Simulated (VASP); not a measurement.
# Co3W (P4mm) in VASP: single point with PBEsol

Aim: the single point of Co3W with PBEsol.

Program: VASP 6.6.1. These are calculated values, not measurements. Logs are shortened: lines on timing, memory, paths and dates and some standing lists are left out, and cuts for length are marked.

## 1. The cell of the first run

It takes space group P4mm (No. 99, tetragonal). The conventional cell has a = 3.551 Å, b = 3.551 Å, c = 3.551 Å, α = 90.00°, β = 90.00°, γ = 90.00°. Within 3.2 Å of Co (site symmetry 4mm) lie 8 Co at 2.44 to 2.58 Å and 4 W at 2.51 Å. Co (site symmetry 2mm) has 8 Co at 2.44 to 2.58 Å and 4 W at 2.51 Å within 3.2 Å. W (site symmetry 4mm) has 12 Co at 2.51 Å within 3.3 Å.

## 2. Single point, PBEsol, collinear spin, ferromagnetic start (atom 1 (Co) moved -0.100 Å along Cartesian [0 0 1])

The input, INCAR:

```
PREC = Accurate
ENCUT = 520
EDIFF = 1E-6
ISMEAR = 0
SIGMA = 0.15
LREAL = F
LASPH = T
NELM = 150
ALGO = Normal
ISIF = 2
LWAVE = F
LCHARG = F
ISPIN = 2
MAGMOM = -0.25 -0.25 -0.25 0
LORBIT = 11
LMAXMIX = 4
GGA = PS
NBANDS = 32
```

The input, KPOINTS:

```
regular mesh
0
Gamma
  14 14 14
```

The input, POSCAR:

```
Co3W
1.0
    3.5505645536      0.0000000000      0.0000000000
    0.0000000000      3.5505645536      0.0000000000
    0.0000000000      0.0000000000      3.5505645536
Co W
3 1
Direct
    0.5000000000      0.5000000000     -0.0281645351
    0.5000000000      0.0000000000      0.5000000000
    0.0000000000      0.5000000000      0.5000000000
    0.0000000000      0.0000000000      0.0000000000
```

Potentials or basis: VASP PAW PBE potentials, release 64 (Co, W_sv).

Command:

```
$ cat potpaw_PBE.64/Co/POTCAR potpaw_PBE.64/W_sv/POTCAR > POTCAR
$ mpirun -np 1 vasp_std > vasp.out
```

OUTCAR:

```text
PREC = Accurate
   ENCUT = 520
   EDIFF = 1E-6
   ISMEAR = 0
   LREAL = F
   LASPH = T
   NELM = 150
   ISIF = 2
   ISPIN = 2
   LORBIT = 11
   GGA = PS

 ion  position               nearest neighbor table
   1  0.500  0.500  0.972-   2 2.44   3 2.44   2 2.44   3 2.44   4 2.51   4 2.51   4 2.51   4 2.51
                             3 2.58   2 2.58   3 2.58   2 2.58
   2  0.500  0.000  0.500-   1 2.44   1 2.44   4 2.51   4 2.51   3 2.51   3 2.51   3 2.51   4 2.51
                             4 2.51   3 2.51   1 2.58   1 2.58
   3  0.000  0.500  0.500-   1 2.44   1 2.44   4 2.51   4 2.51   2 2.51   4 2.51   4 2.51   2 2.51
                             2 2.51   2 2.51   1 2.58   1 2.58
   4  0.000  0.000  0.000-   2 2.51   3 2.51   2 2.51   3 2.51   3 2.51   3 2.51   2 2.51   2 2.51
                             1 2.51   1 2.51   1 2.51   1 2.51

  LATTYP: Found a simple cubic cell.
 ALAT       =     3.5505645536

  Lattice vectors:

 A1 = (   3.5505645536,   0.0000000000,   0.0000000000)
 A2 = (   0.0000000000,   3.5505645536,   0.0000000000)
 A3 = (   0.0000000000,   0.0000000000,   3.5505645536)

Analysis of symmetry for initial positions (statically):
=====================================================================
 Subroutine PRICEL returns:
 Original cell was already a primitive cell.

 Routine SETGRP: Setting up the symmetry group for a
 simple cubic supercell.

 Subroutine GETGRP returns: Found  8 space group operations
 (whereof  8 operations were pure point group operations)
 out of a pool of 48 trial point group operations.

The static configuration has the point symmetry C_4v.

Analysis of symmetry for dynamics (positions and initial velocities):
=====================================================================
 Subroutine PRICEL returns:
 Original cell was already a primitive cell.

 Routine SETGRP: Setting up the symmetry group for a
 simple cubic supercell.

 Subroutine GETGRP returns: Found  8 space group operations
 (whereof  8 operations were pure point group operations)
 out of a pool of 48 trial point group operations.

The dynamic configuration has the point symmetry C_4v.

Analysis of structural, dynamic, and magnetic symmetry:
=====================================================================
 Subroutine PRICEL returns:
 Original cell was already a primitive cell.

 Routine SETGRP: Setting up the symmetry group for a
 simple cubic supercell.

[... 134 lines left out ...]
   LHFCALC =     F    Hartree Fock is set to
   AEXX    =    0.0000 exact exchange contribution
   IVDW    =     0    specifies the selected vdW correction
   LEPSILON=     F    determine dielectric tensor
   LRPA    =     F    only Hartree local field effects (RPA)
 spin polarized calculation
 Gauss-broadening in eV      SIGMA  =   0.15
  energy-cutoff  :      520.00
  volume of cell :       44.76
 maximum number of plane-waves:      1228
 NGX is ok and might be reduce to    28
   NGX = 13   NGY = 13   NGZ = 13

 number of electron      41.0000005 magnetization      -0.0019504

 number of electron      41.0000005 magnetization       0.0019728

 Free energy of the ion-electron system (eV)
  ---------------------------------------------------
  ext. energy  EPLUGINS =         0.00000000
  ---------------------------------------------------
  free energy    TOTEN  =       -37.36531929 eV

  energy without entropy =      -37.31994746  energy(sigma->0) =      -37.34263338

 E-fermi :  11.6234     XC(G=0): -14.1084

 val. band max:       11.6229471185   @ k =   0.2857   0.4286   0.3571
 cond. band min:      11.6240074200   @ k =   0.2857   0.4286   0.3571
 fundamental gap:      0.0010603015
 Fermi energy:        11.6234003698

 spin component 1

 k-point     1 :       0.0000    0.0000    0.0000
  band No.  band energies     occupation
      1     -62.7869      1.00000
      2     -26.9913      1.00000
      3     -26.9863      1.00000
      4     -26.9863      1.00000
      5       1.9866      1.00000
      6       5.5239      1.00000
[... 829 lines left out ...]
     31      24.0129      0.00000
     32      24.3527      0.00000

 [... further k-points ...]

 spin component 2

 k-point     1 :       0.0000    0.0000    0.0000
  band No.  band energies     occupation
      1     -62.7870      1.00000
      2     -26.9914      1.00000
      3     -26.9864      1.00000
      4     -26.9864      1.00000
      5       1.9865      1.00000
      6       5.5241      1.00000
[... 829 lines left out ...]
     31      24.0130      0.00000
     32      24.3528      0.00000

 [... further k-points ...]

------------------------ aborting loop because EDIFF is reached ----------------------------------------

  FORCE on cell =-STRESS in cart. coord.  units (eV):
  Direction    XX          YY          ZZ          XY          YZ          ZX
  --------------------------------------------------------------------------------------
  -------------------------------------------------------------------------------------
  Total       -0.0331278     -0.0331278      0.1207554      0.0000000      0.0000000      0.0000000
  in kB       -1.1858002     -1.1858002      4.3224008      0.0000000      0.0000000      0.0000000
  external PRESSURE =       0.6502668 kB  Pullay stress =       0.0000000 kB

 VOLUME and BASIS-vectors are now :
 -----------------------------------------------------------------------------
  energy-cutoff  :      520.00
  volume of cell :       44.76
      direct lattice vectors                 reciprocal lattice vectors
     3.550564554  0.000000000  0.000000000     0.281645351  0.000000000  0.000000000
     0.000000000  3.550564554  0.000000000     0.000000000  0.281645351  0.000000000
     0.000000000  0.000000000  3.550564554     0.000000000  0.000000000  0.281645351

 POSITION                                       TOTAL-FORCE (eV/Angst)
 -----------------------------------------------------------------------------------
      1.77528      1.77528      3.45056        -0.000000     -0.000000      0.958217
      1.77528      0.00000      1.77528         0.000000      0.000000     -0.426752
      0.00000      1.77528      1.77528        -0.000000      0.000000     -0.426752
      0.00000      0.00000      0.00000        -0.000000      0.000000     -0.104714
 -----------------------------------------------------------------------------------
    total drift:                                0.000000     -0.000000     -0.000118

  FREE ENERGIE OF THE ION-ELECTRON SYSTEM (eV)
  ---------------------------------------------------
  free  energy   TOTEN  =       -37.3653192907 eV

  energy  without entropy=      -37.3199474611  energy(sigma->0) =      -37.34263338

 total charge

# of ion       s       p       d       tot
------------------------------------------
    1        0.524   0.619   7.392   8.535
    2        0.524   0.618   7.392   8.533
    3        0.524   0.618   7.392   8.533
    4        2.454   6.346   3.314  12.115
--------------------------------------------------
tot          4.026   8.201  25.489  37.716

 magnetization (x)

# of ion       s       p       d       tot
------------------------------------------
    1       -0.000  -0.000   0.001   0.001
    2       -0.000  -0.000   0.001   0.001
    3       -0.000  -0.000   0.001   0.001
    4       -0.000  -0.000  -0.000  -0.000
--------------------------------------------------
tot         -0.000  -0.000   0.002   0.002
```

OSZICAR:

```text
N       E                     dE             d eps       ncg     rms          rms(c)
DAV:   1     0.318739082531E+03    0.31874E+03   -0.18146E+04 37016   0.166E+03
DAV:   2    -0.215227311236E+02   -0.34026E+03   -0.32134E+03 37368   0.390E+02
DAV:   3    -0.421925439136E+02   -0.20670E+02   -0.19657E+02 42096   0.113E+02
DAV:   4    -0.425565775810E+02   -0.36403E+00   -0.36347E+00 40584   0.154E+01
[... 17 lines left out ...]
DAV:  22    -0.373653142232E+02    0.36462E-04   -0.66059E-04 46984   0.291E-01    0.189E-02
DAV:  23    -0.373653188974E+02   -0.46742E-05   -0.60539E-05 49216   0.572E-02    0.166E-02
DAV:  24    -0.373653199263E+02   -0.10289E-05   -0.20006E-06 33128   0.114E-02    0.596E-03
DAV:  25    -0.373653191930E+02    0.73327E-06   -0.15524E-05 41296   0.459E-02    0.233E-03
DAV:  26    -0.373653192907E+02   -0.97694E-07   -0.36452E-06 25664   0.180E-02
   1 F= -.37365319E+02 E0= -.37342633E+02  d E =-.453718E-01  mag=     0.0010
```

stdout:

```text
POSCAR found type information on POSCAR CoW
 POSCAR found :  2 types and       4 ions
 scaLAPACK will be used
 -----------------------------------------------------------------------------
|                                                                             |
|                                                                             |
|     You enforced a specific xc type in the INCAR file but a different       |
|     I HOPE YOU KNOW WHAT YOU ARE DOING!                                     |
|                                                                             |
 -----------------------------------------------------------------------------

 LDA part: xc-table for (Slater+PW92), standard interpolation
 POSCAR, INCAR and KPOINTS ok, starting setup
 FFT: planning ... GRIDC
 FFT: planning ... GRID_SOFT
 FFT: planning ... GRID
 WAVECAR not read
 entering main loop
```

Wall time 29 min (1 thread of Oxide Virtual Turin-like, shared host); peak memory 0.61 GiB.

What came out:

| Property | Result |
| --- | --- |
| Free energy | -37.3653 eV |
| Pressure | 0.1 GPa |
| Largest force | 0.958 eV/Å |
| Net moment | 0.00 μB per cell |
| Valence electrons inside the program's atomic spheres | Co 8.54, 8.53 (each value once); W 12.12 |

Forces in eV/Å, atoms in the order of the input:
```
Co   0.000  0.000  0.958
Co   0.000  0.000 -0.427
Co   0.000  0.000 -0.427
W    0.000  0.000 -0.105
```

Caveat: the cell differs from its parent crystal (atom 1 (Co) moved -0.100 Å along Cartesian [0 0 1]); the PAW data sets were made with another functional, which shifts forces and pressure a little; spin-orbit coupling is left out, which moves the levels of the heavy elements.
